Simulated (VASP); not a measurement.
# LiBH4 (Ama2) in VASP: molecular dynamics with r2SCAN+D3(BJ)

Aim: the molecular dynamics of LiBH4 with r2SCAN+D3(BJ).

Program: VASP 6.6.1. These are calculated values, not measurements. Logs are shortened: lines on timing, memory, paths and dates and some standing lists are left out, and cuts for length are marked.

### Step 1. The cell of the first run

The structure is orthorhombic, space group Ama2 (No. 40). Conventional cell: a = 6.578 Å, b = 5.413 Å, c = 5.398 Å, α = 90.00°, β = 90.00°, γ = 90.00°. Li (site symmetry 2) has 8 H at 2.03 to 2.22 Å and 4 B at 2.48 to 2.57 Å within 2.7 Å. Within 1.7 Å of B (site symmetry m) lie 4 H at 1.24 to 1.25 Å. Within 1.7 Å of H (site symmetry m) lie 1 B at 1.24 Å. H (site symmetry 1) has 1 B at 1.25 Å within 1.7 Å. H (site symmetry m) has 1 B at 1.24 Å within 1.7 Å.

### Step 2. Molecular dynamics, r2SCAN+D3(BJ)

POSCAR

```
LiBH4
1.0
    0.0000000000      0.0000000000      5.3977380000
    6.5783880000     -2.7065700000      2.6988690000
    6.5783880000      2.7065700000      2.6988690000
Li B H
4 4 16
Direct
    0.0000000000      0.0000000000      0.0000000000
    0.7500000000      0.2500000000      0.2500000000
    0.5000000000      0.5000000000      0.5000000000
    0.2500000000      0.7500000000      0.7500000000
    0.1254800000      0.8905200000      0.3594800000
    0.8754800000      0.6094800000      0.1405200000
    0.6254800000      0.3905200000      0.8594800000
    0.3754800000      0.1094800000      0.6405200000
    0.3504600000      0.8455600000      0.4044400000
    0.1004600000      0.6544400000      0.0955600000
    0.5993200000      0.2233100000      0.8729300000
    0.1955600000      0.2766900000      0.6270700000
    0.4455600000      0.3770700000      0.0266900000
    0.3493200000      0.1229300000      0.4733100000
    0.1203800000      0.1195200000      0.1304800000
    0.8703800000      0.3804800000      0.3695200000
    0.8504600000      0.3455600000      0.9044400000
    0.6004600000      0.1544400000      0.5955600000
    0.0993200000      0.7233100000      0.3729300000
    0.6955600000      0.7766900000      0.1270700000
    0.9455600000      0.8770700000      0.5266900000
    0.8493200000      0.6229300000      0.9733100000
    0.6203800000      0.6195200000      0.6304800000
    0.3703800000      0.8804800000      0.8695200000
```

INCAR.step1

```
SYSTEM = LiBH4
PREC = Accurate ; ENCUT = 520
ISMEAR = -1 ; SIGMA = 0.05
LREAL = Auto ; LASPH = .True.
NELM = 100 ; ISYM = 0
GGA = PE ; ALGO = Normal
EDIFF = 1E-4 ; LWAVE = .True.
LCHARG = .False.
```

INCAR.step2

```
SYSTEM = LiBH4
PREC = Accurate ; ENCUT = 520
EDIFF = 1E-5 ; ISMEAR = -1
SIGMA = 0.05 ; LREAL = Auto
LASPH = .True. ; NELM = 100
ALGO = Normal ; ISIF = 2
LWAVE = .False. ; LCHARG = .False.
METAGGA = R2SCAN ; LMIXTAU = .True.
IVDW = 12 ; VDW_S6 = 1.0
VDW_S8 = 0.78981345 ; VDW_A1 = 0.49484001
VDW_A2 = 5.73083694 ; IBRION = 0
NSW = 40 ; POTIM = 0.5
TEBEG = 500.0 ; TEEND = 500.0
ISYM = 0 ; NELMIN = 4
RANDOM_SEED = 995360 0 0 ; MDALGO = 3
LANGEVIN_GAMMA = 5 5 5 ; ISTART = 1
```

KPOINTS

```
regular mesh
0
Gamma
  2 2 2
  0 0 0
```

Potentials or basis: VASP PAW PBE potentials, release 64 (Li_sv, B, H).

On the command line:

```sh
$ cat potpaw_PBE.64/Li_sv/POTCAR potpaw_PBE.64/B/POTCAR potpaw_PBE.64/H/POTCAR > POTCAR
$ cp INCAR.step1 INCAR
$ mpirun -np 1 vasp_std > vasp.out
$ cp INCAR.step2 INCAR
$ mpirun -np 1 vasp_std > vasp.out
```

OUTCAR:

```text
SYSTEM = LiBH4
   PREC = Accurate
   ENCUT = 520
   EDIFF = 1E-5
   ISMEAR = -1
   LREAL = Auto
   LASPH = .True.
   NELM = 100
   ISIF = 2
   METAGGA = R2SCAN
   IVDW = 12
   IBRION = 0
   NSW = 40
   POTIM = 0.5
   TEBEG = 500.0
   ISYM = 0
   NELMIN = 4
   ISTART = 1
 IVDW          = 12

 ion  position               nearest neighbor table
   1  0.000  0.000  0.000-
   2  0.750  0.250  0.250-
   3  0.500  0.500  0.500-
   4  0.250  0.750  0.750-
   5  0.125  0.891  0.359-   9 1.24  15 1.24  21 1.25  19 1.25
   6  0.875  0.609  0.141-  10 1.24  16 1.24  20 1.25  22 1.25
   7  0.625  0.391  0.859-  17 1.24  23 1.24  13 1.25  11 1.25
   8  0.375  0.109  0.641-  18 1.24  24 1.24  12 1.25  14 1.25
   9  0.350  0.846  0.404-   5 1.24
  10  0.100  0.654  0.096-   6 1.24
  11  0.599  0.223  0.873-   7 1.25
  12  0.196  0.277  0.627-   8 1.25
  13  0.446  0.377  0.027-   7 1.25
  14  0.349  0.123  0.473-   8 1.25
[... 8 lines left out ...]
  23  0.620  0.620  0.630-   7 1.24
  24  0.370  0.880  0.870-   8 1.24

IMPORTANT INFORMATION: All symmetrisations will be switched off!
NOSYMM: (Re-)initialisation of all symmetry stuff for point group C_1.

----------------------------------------------------------------------------------------

                                     Primitive cell

  volume of cell :     192.2120

  direct lattice vectors                    reciprocal lattice vectors
     0.000000000  0.000000000  5.397738000    -0.076006462  0.000000000  0.185262790
     6.578388000 -2.706570000  2.698869000     0.076006462 -0.184735662  0.000000000
     6.578388000  2.706570000  2.698869000     0.076006462  0.184735662  0.000000000

  length of vectors
     5.397738000  7.608193197  7.608193197     0.200248055  0.199760474  0.199760474

  position of ions in fractional coordinates (direct lattice)
     0.000000000  0.000000000  0.000000000
     0.750000000  0.250000000  0.250000000
     0.500000000  0.500000000  0.500000000
     0.250000000  0.750000000  0.750000000
     0.125480000  0.890520000  0.359480000
     0.875480000  0.609480000  0.140520000
[... 16 lines left out ...]
     0.620380000  0.619520000  0.630480000
     0.370380000  0.880480000  0.869520000

  ion indices of the primitive-cell ions
   primitive index   ion index
                 1           1
                 2           2
                 3           3
                 4           4
                 5           5
                 6           6
[... 16 lines left out ...]
                23          23
                24          24

----------------------------------------------------------------------------------------

 KPOINTS: regular mesh

Automatic generation of k-mesh.
 Grid dimensions read from file:
 generate k-points for:    2    2    2

 Generating k-lattice:

  Cartesian coordinates                     Fractional coordinates (reciprocal lattice)
    -0.038003231  0.000000000  0.092631395     0.500000000 -0.000000000 -0.000000000
     0.038003231 -0.092367831  0.000000000     0.000000000  0.500000000  0.000000000
     0.038003231  0.092367831  0.000000000     0.000000000  0.000000000  0.500000000

  Length of vectors
     0.100124028  0.099880237  0.099880237

  Shift w.r.t. Gamma in fractional coordinates (k-lattice)
     0.000000000  0.000000000  0.000000000

 Subroutine IBZKPT returns following result:
 ===========================================

 Found      8 irreducible k-points:

 Following reciprocal coordinates:
            Coordinates               Weight
  0.000000  0.000000  0.000000      1.000000
  0.500000  0.000000  0.000000      1.000000
  0.500000  0.500000  0.500000      1.000000
  0.000000  0.500000  0.000000      1.000000
  0.000000  0.000000  0.500000      1.000000
  0.500000  0.500000  0.000000      1.000000
  0.500000  0.000000  0.500000      1.000000
  0.000000  0.500000  0.500000      1.000000
   k-points           NKPTS =      8   k-points in BZ     NKDIM =      8   number of bands    NBANDS=     33
   number of dos      NEDOS =    301   number of ions     NIONS =     24
   total plane-waves  NPLWV = 144000
   dimension x,y,z NGX =    40 NGY =   60 NGZ =   60
   dimension x,y,z NGXF=    80 NGYF=  120 NGZF=  120
   ions per type =               4   4  16
   NGX,Y,Z   is equivalent  to a cutoff of  12.32, 13.11, 13.11 a.u.
   NGXF,Y,Z  is equivalent  to a cutoff of  24.64, 26.22, 26.22 a.u.
 SYSTEM =  LiBH4
   PREC   = accura    normal or accurate (medium, high low for compatibility)
   ISTART =      1    job   : 0-new  1-cont  2-samecut
   ICHARG =      0    charge: 1-file 2-atom 10-const
   ISPIN  =      1    spin polarized calculation?
   LNONCOLLINEAR =      F non collinear calculations
   LSORBIT =      F    spin-orbit coupling
   LASPH  =      T    aspherical Exc in radial PAW
   ENCUT  =  520.0 eV  38.22 Ry    6.18 a.u.  10.04 14.15 14.15*2*pi/ulx,y,z
   NELM   =    100;   NELMIN=  4; NELMDL=  0     # of ELM steps
   EDIFF  = 0.1E-04   stopping-criterion for ELM
   LREAL  =      T    real-space projection
   EDIFFG = 0.1E-03   stopping-criterion for IOM
   NSW    =     40    number of steps for IOM
   IBRION =      0    ionic relax: 0-MD 1-quasi-New 2-CG
   NFREE  =      0    steps in history (QN), initial steepest desc. (CG)
   ISIF   =      2    stress and relaxation
   ISYM   =      0    0-nonsym 1-usesym 2-fastsym
   POTIM  = 0.5000    time-step for ionic-motion
   TEBEG  =  500.0;   TEEND  = 500.0 temperature during run
   PSTRESS=    0.0 pullay stress
   NELECT =      40.0000    total number of electrons
   NUPDOWN=      -1.0000    fix difference up-down
   EMIN   =  10.00;   EMAX   =-10.00  energy-range for DOS
   EFERMI =   0.00;   METHOD = LEGACY
   ISMEAR =    -1;   SIGMA  =   0.05  broadening in eV -4-tet -1-fermi 0-gaus
   EFERMI_NEDOS =   21; number of points for ismear=-14 and -15
   IALGO  =     38    algorithm
   IMIX   =      4    mixing-type and parameters
     AMIX     =   0.40;   BMIX     =  1.00
     AMIX_MAG =   1.60;   BMIX_MAG =  1.00
  volume/ion in A,a.u.               =       8.01        54.05
  Fermi-wavevector in a.u.,A,eV,Ry     =   0.970141  1.833300 12.805431  0.941173
  Thomas-Fermi vector in A             =   2.100251
   LORBIT       =      0    0 simple, 1 ext, 2 COOP (PROOUT), +10 PAW based schemes
   METAGGA = R2SCAN    functional components
   LHFCALC =     F    Hartree Fock is set to
   AEXX    =    0.0000 exact exchange contribution
   IVDW    =    12    specifies the selected vdW correction
   LEPSILON=     F    determine dielectric tensor
   LRPA    =     F    only Hartree local field effects (RPA)
 molecular dynamics for ions
 non-spin polarized calculation
  energy-cutoff  :      520.00
  volume of cell :      192.21
 maximum number of plane-waves:      5186
   NGX = 21   NGY = 29   NGZ = 29

--------------------------------------- Ionic step        1  -------------------------------------------

 number of electron      40.0000007 magnetization

 Free energy of the ion-electron system (eV)
  ---------------------------------------------------
  ext. energy  EPLUGINS =         0.00000000
  ---------------------------------------------------
  free energy    TOTEN  =      -102.50968566 eV

  energy without entropy =     -102.50968566  energy(sigma->0) =     -102.50968566

------------------------ aborting loop because EDIFF is reached ----------------------------------------

 Edisp (eV)   -0.95192

 E8    (eV) :    -0.2123

  FORCE on cell =-STRESS in cart. coord.  units (eV):
  Direction    XX          YY          ZZ          XY          YZ          ZX
  --------------------------------------------------------------------------------------
  -------------------------------------------------------------------------------------
  Total      -6.82388    -2.53327    -2.71838    -0.00000     0.00000    -0.00670
  in kB     -56.88023   -21.11597   -22.65895    -0.00003     0.00001    -0.05589
  external pressure =      -33.55 kB  Pullay stress =        0.00 kB
[... 189 lines left out ...]
  ENERGY OF THE ELECTRON-ION-THERMOSTAT SYSTEM (eV)
  ---------------------------------------------------
% ion-electron   TOTEN  =      -103.462453  see above
  kinetic energy EKIN   =         1.530445
  kin. lattice  EKIN_LAT=         0.000000  (temperature  493.33 K)
  nose potential ES     =         0.000000
  nose kinetic   EPS    =         0.000000
  ---------------------------------------------------
  total energy   ETOTAL =      -101.932008 eV

[... ionic steps 4 to 37 ...]

--------------------------------------- Ionic step       38  -------------------------------------------

 number of electron      40.0000002 magnetization

------------------------ aborting loop because EDIFF is reached ----------------------------------------

 Edisp (eV)   -0.95161

 E8    (eV) :    -0.2122
[... 125 lines left out ...]
  ENERGY OF THE ELECTRON-ION-THERMOSTAT SYSTEM (eV)
  ---------------------------------------------------
% ion-electron   TOTEN  =      -102.720098  see above
  kinetic energy EKIN   =         0.891703
  kin. lattice  EKIN_LAT=         0.000000  (temperature  287.44 K)
  nose potential ES     =         0.000000
  nose kinetic   EPS    =         0.000000
  ---------------------------------------------------
  total energy   ETOTAL =      -101.828395 eV

--------------------------------------- Ionic step       40  -------------------------------------------

 number of electron      40.0000002 magnetization

 Free energy of the ion-electron system (eV)
  ---------------------------------------------------
  ext. energy  EPLUGINS =         0.00000000
  ---------------------------------------------------
  free energy    TOTEN  =      -101.73037816 eV

  energy without entropy =     -101.73037816  energy(sigma->0) =     -101.73037816

 E-fermi :  -1.4809     XC(G=0):  -8.1454

 val. band max:       -2.6802839035   @ k =   0.5000   0.0000   0.5000
 cond. band min:       2.8461960289   @ k =   0.0000   0.5000   0.5000
 fundamental gap:      5.5264799324
 Fermi energy:        -1.4809300815

 k-point     1 :       0.0000    0.0000    0.0000
  band No.  band energies     occupation
      1     -48.0261      2.00000
      2     -47.9931      2.00000
      3     -47.7257      2.00000
      4     -47.7236      2.00000
      5     -10.9258      2.00000
      6     -10.0362      2.00000
[... 269 lines left out ...]
     31       8.2168      0.00000
     32       8.3938      0.00000
 [bands above 32 left out]

------------------------ aborting loop because EDIFF is reached ----------------------------------------

 Edisp (eV)   -0.95157

 E8    (eV) :    -0.2122

  FORCE on cell =-STRESS in cart. coord.  units (eV):
  Direction    XX          YY          ZZ          XY          YZ          ZX
  --------------------------------------------------------------------------------------
  -------------------------------------------------------------------------------------
  Total       1.30403     5.33967     4.29168    -0.29600    -0.83124    -0.34118
  in kB      10.86970    44.50867    35.77313    -2.46733    -6.92877    -2.84393
  external pressure =       30.38 kB  Pullay stress =        0.00 kB
[... 45 lines left out ...]
  ENERGY OF THE ELECTRON-ION-THERMOSTAT SYSTEM (eV)
  ---------------------------------------------------
% ion-electron   TOTEN  =      -102.681945  see above
  kinetic energy EKIN   =         0.865238
  kin. lattice  EKIN_LAT=         0.000000  (temperature  278.91 K)
  nose potential ES     =         0.000000
  nose kinetic   EPS    =         0.000000
  ---------------------------------------------------
  total energy   ETOTAL =      -101.816707 eV
```

Run time: 1.6 h. Hardware: 1 thread of Intel Xeon Platinum 8259CL at 2.50GHz (Skylake/Cascade Lake), shared host; peak memory 0.54 GiB.

Results:

| Property | Result |
| --- | --- |
| Dispersion energy per atom | -0.040 eV |

Step by step:
```tsv
step	potential energy change (eV)	largest force (eV/Å)	pressure (GPa)	volume (Å³)	temperature (K)
1	0.0000	0.6467	-3.36	192.21	498
2	-0.0137	0.8525	-3.05	192.21	497
3	-0.0008	1.0921	-2.62	192.21	493
4	0.0409	1.6089	-2.04	192.21	481
5	0.1103	2.0907	-1.37	192.21	459
6	0.1990	2.4782	-0.67	192.21	418
7	0.2929	2.7152	0.05	192.21	377
8	0.3787	2.7691	0.75	192.21	346
9	0.4416	2.6424	1.34	192.21	323
10	0.4780	2.3589	1.77	192.21	314
11	0.4897	1.9841	2.11	192.21	312
12	0.4852	1.7728	2.34	192.21	318
13	0.4749	1.4999	2.41	192.21	332
14	0.4700	1.4324	2.38	192.21	336
15	0.4766	1.5455	2.25	192.21	334
16	0.4947	1.8640	2.01	192.21	330
17	0.5129	2.2752	1.64	192.21	329
18	0.5260	2.5769	1.17	192.21	331
19	0.5317	2.7637	0.64	192.21	330
20	0.5254	2.8474	0.07	192.21	330
21	0.5131	2.8258	-0.52	192.21	333
22	0.4915	2.7168	-1.10	192.21	343
23	0.4679	2.5062	-1.64	192.21	351
24	0.4434	2.2145	-2.12	192.21	349
25	0.4235	1.8713	-2.48	192.21	356
26	0.4122	1.4808	-2.75	192.21	365
27	0.4038	1.2389	-2.85	192.21	364
28	0.3987	1.2581	-2.78	192.21	366
29	0.4028	1.2753	-2.58	192.21	362
30	0.4157	1.4068	-2.24	192.21	359
31	0.4413	1.5497	-1.80	192.21	356
32	0.4724	1.7052	-1.25	192.21	349
33	0.5088	2.0744	-0.63	192.21	342
34	0.5488	2.3577	0.02	192.21	331
35	0.5869	2.5421	0.67	192.21	314
36	0.6268	2.6023	1.30	192.21	303
37	0.6651	2.5259	1.87	192.21	296
38	0.7034	2.3407	2.35	192.21	293
39	0.7415	2.0776	2.75	192.21	287
40	0.7797	1.7495	3.04	192.21	279
```

Caveat: the k points lie up to 0.63 Å⁻¹ apart; the cutoff is under 1.25 times the usual one of these potentials, so pressure, stress and relaxed cells hold a basis-set (Pulay) error; the PAW data sets were made with another functional, which shifts forces and pressure a little.
